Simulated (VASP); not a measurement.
# CuSnF6 (R-3) in VASP: single point with r2SCAN+U

Aim: the single point of CuSnF6 with r2SCAN+U.

Everything below comes from runs of VASP 6.6.1. Logs are shortened: lines on timing, memory, paths and dates and some standing lists are left out, and cuts for length are marked.

## 1. The cell of the first run

The structure is trigonal, space group R-3 (No. 148). Conventional cell: a = 5.076 Å, b = 5.076 Å, c = 13.674 Å, α = 90.00°, β = 90.00°, γ = 120.00°. F (site symmetry 1) has 1 Sn at 1.94 Å and 1 Cu at 2.31 Å and 1 F at 2.52 Å within 2.6 Å. Cu (site symmetry -3) has 6 F at 2.31 Å within 3.1 Å. Sn (site symmetry -3) has 6 F at 1.94 Å within 2.6 Å.

## 2. Single point, r2SCAN+U

POSCAR reads:

```
CuSnF6
1.0
    2.5379446300      1.4652796100      4.5580793000
   -2.5379446300      1.4652796100      4.5580793000
    0.0000000000     -2.9305691200      4.5580793000
F Cu Sn
6 1 1
Direct
    0.4210000000      0.8090000000      0.0190000000
    0.0190000000      0.4210000000      0.8090000000
    0.8090000000      0.0190000000      0.4210000000
    0.5790000000      0.1910000000      0.9810000000
    0.9810000000      0.5790000000      0.1910000000
    0.1910000000      0.9810000000      0.5790000000
    0.5000000000      0.5000000000      0.5000000000
    0.0000000000      0.0000000000      0.0000000000
```

INCAR.step1 reads:

```
SYSTEM = CuSnF6
ALGO = Normal
EDIFF = 1E-4
ENCUT = 520
GGA = PE
ISMEAR = 0
LASPH = .TRUE.
LCHARG = .FALSE.
LDAU = .TRUE.
LDAUJ = 0 0.68 0
LDAUL = -1 2 -1
LDAUTYPE = 1
LDAUU = 0 2.89 0
LMAXMIX = 4
LREAL = .FALSE.
LWAVE = .TRUE.
NBANDS = 44
NELM = 150
PREC = Accurate
SIGMA = 0.0101
```

INCAR.step2 reads:

```
SYSTEM = CuSnF6
ALGO = Normal
EDIFF = 1E-6
ENCUT = 520
ISIF = 2
ISMEAR = 0
ISTART = 1
LASPH = .TRUE.
LCHARG = .FALSE.
LDAU = .TRUE.
LDAUJ = 0 0.68 0
LDAUL = -1 2 -1
LDAUPRINT = 1
LDAUTYPE = 1
LDAUU = 0 2.89 0
LMAXMIX = 4
LMIXTAU = .TRUE.
LREAL = .FALSE.
LWAVE = .FALSE.
METAGGA = R2SCAN
NBANDS = 44
NELM = 150
PREC = Accurate
SIGMA = 0.0101
```

KPOINTS reads:

```
k-points
0
G
  4 4 4
  0 0 0
```

Potentials or basis: VASP PAW PBE potentials, release 64 (F, Cu, Sn_d).

Command:

```console
> cat potpaw_PBE.64/F/POTCAR potpaw_PBE.64/Cu/POTCAR potpaw_PBE.64/Sn_d/POTCAR > POTCAR
> cp INCAR.step1 INCAR
> mpirun -np 1 vasp_std > vasp.out
> cp INCAR.step2 INCAR
> mpirun -np 1 vasp_std > vasp.out
```

OUTCAR:

```text
SYSTEM = CuSnF6
   EDIFF = 1E-6
   ENCUT = 520
   ISIF = 2
   ISMEAR = 0
   ISTART = 1
   LASPH = .TRUE.
   LREAL = .FALSE.
   METAGGA = R2SCAN
   NELM = 150
   PREC = Accurate

 ion  position               nearest neighbor table
   1  0.421  0.809  0.019-   8 1.94   7 2.31
   2  0.019  0.421  0.809-   8 1.94   7 2.31
   3  0.809  0.019  0.421-   8 1.94   7 2.31
   4  0.579  0.191  0.981-   8 1.94   7 2.31
   5  0.981  0.579  0.191-   8 1.94   7 2.31
   6  0.191  0.981  0.579-   8 1.94   7 2.31
   7  0.500  0.500  0.500-   2 2.31   5 2.31   3 2.31   6 2.31   1 2.31   4 2.31
   8  0.000  0.000  0.000-   2 1.94   5 1.94   4 1.94   1 1.94   3 1.94   6 1.94

  LATTYP: Found a trigonal (rhomboedric) cell.
 ALAT       =     5.4188831124
 COS(alpha) =     0.5612928474

  Lattice vectors:

 A1 = (   2.5379446300,   1.4652796100,   4.5580793000)
 A2 = (  -2.5379446300,   1.4652796100,   4.5580793000)
 A3 = (   0.0000000000,  -2.9305691200,   4.5580793000)

Analysis of symmetry for initial positions (statically):
=====================================================================
 Subroutine PRICEL returns:
 Original cell was already a primitive cell.

 Routine SETGRP: Setting up the symmetry group for a
 trigonal (rhombohedral) supercell.

 Subroutine GETGRP returns: Found  6 space group operations
 (whereof  6 operations were pure point group operations)
 out of a pool of 12 trial point group operations.

The static configuration has the point symmetry S_6 .

Analysis of symmetry for dynamics (positions and initial velocities):
=====================================================================
 Subroutine PRICEL returns:
 Original cell was already a primitive cell.

 Routine SETGRP: Setting up the symmetry group for a
 trigonal (rhombohedral) supercell.

 Subroutine GETGRP returns: Found  6 space group operations
 (whereof  6 operations were pure point group operations)
 out of a pool of 12 trial point group operations.

The dynamic configuration has the point symmetry S_6 .

 Subroutine INISYM returns: Found  6 space group operations
 (whereof  6 operations are pure point group operations),
 and found     1 'primitive' translations

----------------------------------------------------------------------------------------

                                     Primitive cell

  volume of cell :     101.7037

  direct lattice vectors                    reciprocal lattice vectors
     2.537944630  1.465279610  4.558079300     0.197009814  0.113743677  0.073130300
    -2.537944630  1.465279610  4.558079300    -0.197009814  0.113743677  0.073130300
     0.000000000 -2.930569120  4.558079300     0.000000000 -0.227487355  0.073130053

  length of vectors
     5.418883112  5.418883112  5.418885704     0.238952991  0.238952991  0.238952927

  position of ions in fractional coordinates (direct lattice)
     0.421000000  0.809000000  0.019000000
     0.019000000  0.421000000  0.809000000
     0.809000000  0.019000000  0.421000000
     0.579000000  0.191000000  0.981000000
     0.981000000  0.579000000  0.191000000
     0.191000000  0.981000000  0.579000000
     0.500000000  0.500000000  0.500000000
     0.000000000  0.000000000  0.000000000

  ion indices of the primitive-cell ions
   primitive index   ion index
                 1           1
                 2           2
                 3           3
                 4           4
                 5           5
                 6           6
                 7           7
                 8           8

[... 54 lines left out ...]
   ISPIN  =      1    spin polarized calculation?
   LNONCOLLINEAR =      F non collinear calculations
   LSORBIT =      F    spin-orbit coupling
   LASPH  =      T    aspherical Exc in radial PAW
   ENCUT  =  520.0 eV  38.22 Ry    6.18 a.u.  10.08 10.08 10.08*2*pi/ulx,y,z
   NELM   =    150;   NELMIN=  2; NELMDL=  0     # of ELM steps
   EDIFF  = 0.1E-05   stopping-criterion for ELM
   LREAL  =      F    real-space projection
   EDIFFG = 0.1E-04   stopping-criterion for IOM
   NSW    =      0    number of steps for IOM
   IBRION =     -1    ionic relax: 0-MD 1-quasi-New 2-CG
   NFREE  =      0    steps in history (QN), initial steepest desc. (CG)
   ISIF   =      2    stress and relaxation
   ISYM   =      2    0-nonsym 1-usesym 2-fastsym
   POTIM  = 0.5000    time-step for ionic-motion
   TEBEG  =    0.0;   TEEND  =   0.0 temperature during run
   PSTRESS=    0.0 pullay stress
   NELECT =      67.0000    total number of electrons
   NUPDOWN=      -1.0000    fix difference up-down
   EMIN   =  10.00;   EMAX   =-10.00  energy-range for DOS
   EFERMI =   0.00;   METHOD = LEGACY
   ISMEAR =     0;   SIGMA  =   0.01  broadening in eV -4-tet -1-fermi 0-gaus
   EFERMI_NEDOS =   21; number of points for ismear=-14 and -15
   IALGO  =     38    algorithm
   IMIX   =      4    mixing-type and parameters
     AMIX     =   0.40;   BMIX     =  1.00
     AMIX_MAG =   1.60;   BMIX_MAG =  1.00
  volume/ion in A,a.u.               =      12.71        85.79
  Fermi-wavevector in a.u.,A,eV,Ry     =   1.424473  2.691863 27.607894  2.029123
  Thomas-Fermi vector in A             =   2.544960
   LORBIT       =      0    0 simple, 1 ext, 2 COOP (PROOUT), +10 PAW based schemes
 LDA+U is selected, type is set to LDAUTYPE =  1
   angular momentum for each species LDAUL =    -1    2   -1
   U (eV)           for each species LDAUU =   0.0  2.9  0.0
   J (eV)           for each species LDAUJ =   0.0  0.7  0.0
   METAGGA = R2SCAN    functional components
   LHFCALC =     F    Hartree Fock is set to
   AEXX    =    0.0000 exact exchange contribution
   IVDW    =     0    specifies the selected vdW correction
   LEPSILON=     F    determine dielectric tensor
   LRPA    =     F    only Hartree local field effects (RPA)
 non-spin polarized calculation
 Gauss-broadening in eV      SIGMA  =   0.01
  energy-cutoff  :      520.00
  volume of cell :      101.70
 maximum number of plane-waves:      2759
   NGX = 21   NGY = 21   NGZ = 21

atom =   7  type =  2  l = 2

 onsite density matrix

spin component  1

  0.9162 -0.0688 -0.0000  0.0075 -0.0000
 -0.0688  0.8840 -0.0000 -0.0000  0.0075
 -0.0000 -0.0000  0.9701 -0.0000 -0.0000
  0.0075 -0.0000 -0.0000  0.8840  0.0688
 -0.0000  0.0075 -0.0000  0.0688  0.9162

spin component  2

  0.9162 -0.0688 -0.0000  0.0075 -0.0000
 -0.0688  0.8840 -0.0000 -0.0000  0.0075
 -0.0000 -0.0000  0.9701 -0.0000 -0.0000
  0.0075 -0.0000 -0.0000  0.8840  0.0688
 -0.0000  0.0075 -0.0000  0.0688  0.9162

 occupancies and eigenvectors

  o =  0.8291  v = -0.4291 -0.5990 -0.0000 -0.5046  0.4499  0.0000  0.0000  0.0000  0.0000  0.0000      0.0000  0.0000  0.0000  0.0000  0.0000  0.0000  0.0000  0.0000  0.0000  0.0000
  o =  0.8291  v =  0.0000  0.0000  0.0000  0.0000  0.0000 -0.4291 -0.5990 -0.0000 -0.5046  0.4499      0.0000  0.0000  0.0000  0.0000  0.0000  0.0000  0.0000  0.0000  0.0000  0.0000
  o =  0.8291  v =  0.4499  0.5046  0.0000 -0.5990  0.4291  0.0000  0.0000  0.0000  0.0000  0.0000      0.0000  0.0000  0.0000  0.0000  0.0000  0.0000  0.0000  0.0000  0.0000  0.0000
  o =  0.8291  v =  0.0000  0.0000  0.0000  0.0000  0.0000  0.4499  0.5046  0.0000 -0.5990  0.4291      0.0000  0.0000  0.0000  0.0000  0.0000  0.0000  0.0000  0.0000  0.0000  0.0000
  o =  0.9701  v =  0.0000  0.0000  0.0000  0.0000  0.0000 -0.0002  0.0001  1.0000  0.0000  0.0001      0.0000  0.0000  0.0000  0.0000  0.0000  0.0000  0.0000  0.0000  0.0000  0.0000
  o =  0.9701  v = -0.0002  0.0001  1.0000  0.0000  0.0001  0.0000  0.0000  0.0000  0.0000  0.0000      0.0000  0.0000  0.0000  0.0000  0.0000  0.0000  0.0000  0.0000  0.0000  0.0000
  o =  0.9712  v = -0.5933  0.4240 -0.0001 -0.4547 -0.5113  0.0000  0.0000  0.0000  0.0000  0.0000      0.0000  0.0000  0.0000  0.0000  0.0000  0.0000  0.0000  0.0000  0.0000  0.0000
  o =  0.9712  v =  0.0000  0.0000  0.0000  0.0000  0.0000 -0.5933  0.4240 -0.0001 -0.4547 -0.5113      0.0000  0.0000  0.0000  0.0000  0.0000  0.0000  0.0000  0.0000  0.0000  0.0000
  o =  0.9712  v =  0.0000  0.0000  0.0000  0.0000  0.0000  0.5113 -0.4547  0.0002 -0.4240 -0.5933      0.0000  0.0000  0.0000  0.0000  0.0000  0.0000  0.0000  0.0000  0.0000  0.0000
  o =  0.9712  v =  0.5113 -0.4547  0.0002 -0.4240 -0.5933  0.0000  0.0000  0.0000  0.0000  0.0000      0.0000  0.0000  0.0000  0.0000  0.0000  0.0000  0.0000  0.0000  0.0000  0.0000

 number of electron      67.0000004 magnetization

 Free energy of the ion-electron system (eV)
  ---------------------------------------------------
  ext. energy  EPLUGINS =         0.00000000
  ---------------------------------------------------
  free energy    TOTEN  =       -69.41169485 eV

  energy without entropy =      -69.40910096  energy(sigma->0) =      -69.41039791

 E-fermi :  -0.5953     XC(G=0): -10.4855

 val. band max:       -0.5990193746   @ k =   0.5000   0.2500   0.2500
 cond. band min:      -0.5932306105   @ k =  -0.2500   0.2500   0.0000
 fundamental gap:      0.0057887641
 Fermi energy:        -0.5953169496

 k-point     1 :       0.0000    0.0000    0.0000
  band No.  band energies     occupation
      1     -23.3543      2.00000
      2     -23.3030      2.00000
      3     -23.3030      2.00000
      4     -22.4998      2.00000
      5     -22.3531      2.00000
      6     -22.3531      2.00000
[... 647 lines left out ...]
     43      15.1616      0.00000
     44      15.9068      0.00000

------------------------ aborting loop because EDIFF is reached ----------------------------------------

  FORCE on cell =-STRESS in cart. coord.  units (eV):
  Direction    XX          YY          ZZ          XY          YZ          ZX
  --------------------------------------------------------------------------------------
  -------------------------------------------------------------------------------------
  Total       -1.0443076     -1.0443075      2.3453901      0.0000065     -0.0000017      0.0000000
  in kB      -16.4513780    -16.4513756     36.9478281      0.0001022     -0.0000267      0.0000000
  external PRESSURE =       1.3483582 kB  Pullay stress =       0.0000000 kB

 VOLUME and BASIS-vectors are now :
 -----------------------------------------------------------------------------
  energy-cutoff  :      520.00
  volume of cell :      101.70
      direct lattice vectors                 reciprocal lattice vectors
     2.537944630  1.465279610  4.558079300     0.197009814  0.113743677  0.073130300
    -2.537944630  1.465279610  4.558079300    -0.197009814  0.113743677  0.073130300
     0.000000000 -2.930569120  4.558079300     0.000000000 -0.227487355  0.073130053

 POSITION                                       TOTAL-FORCE (eV/Angst)
 -----------------------------------------------------------------------------------
     -0.98472      1.74661      5.69304         1.193533     -1.092259      0.663315
     -1.02025     -1.72611      5.69304         0.349157      1.579759      0.663315
      2.00498     -0.02052      5.69304        -1.542690     -0.487501      0.663315
      0.98472     -1.74662      7.98120        -1.193533      1.092259     -0.663315
      1.02025      1.72610      7.98120        -0.349157     -1.579759     -0.663315
     -2.00498      0.02051      7.98120         1.542690      0.487501     -0.663315
      0.00000     -0.00000      6.83712         0.000000     -0.000000     -0.000000
      0.00000      0.00000      0.00000         0.000000     -0.000000      0.000000
 -----------------------------------------------------------------------------------
    total drift:                                0.000000     -0.000000      0.000000

  FREE ENERGIE OF THE ION-ELECTRON SYSTEM (eV)
  ---------------------------------------------------
  free  energy   TOTEN  =       -69.4116948532 eV

  energy  without entropy=      -69.4091009601  energy(sigma->0) =      -69.41039791
```

It took 3.1 min on 1 thread of Intel Xeon Platinum 8375C at 2.90GHz (Ice Lake), shared host; peak memory 0.28 GiB.

What came out:

| Quantity | Value |
| --- | --- |
| Free energy | -69.4117 eV |
| Pressure | 0.1 GPa |
| Largest force | 1.749 eV/Å |

Forces on the atoms (eV/Å):
```
F    1.194 -1.092  0.663
F    0.349  1.580  0.663
F   -1.543 -0.488  0.663
F   -1.194  1.092 -0.663
F   -0.349 -1.580 -0.663
F    1.543  0.488 -0.663
Cu   0.000  0.000  0.000
Sn   0.000  0.000  0.000
```

Eigenvalues of the final occupation matrices:
| site | spin | trace | eigenvalues |
| --- | --- | --- | --- |
| site 7 d | 1 | 4.57 | 0.83 0.83 0.97 0.97 0.97 |
| site 7 d | 2 | 4.57 | 0.83 0.83 0.97 0.97 0.97 |

Caveat: the k points lie up to 0.38 Å⁻¹ apart; the PAW data sets were made with another functional, which shifts forces and pressure a little; spin-orbit coupling is left out, which moves the levels of the heavy elements; an odd number of electrons without spin polarisation forces a metal; a magnetic or distorted state may lie lower; U without spin polarisation on a metal has little footing.
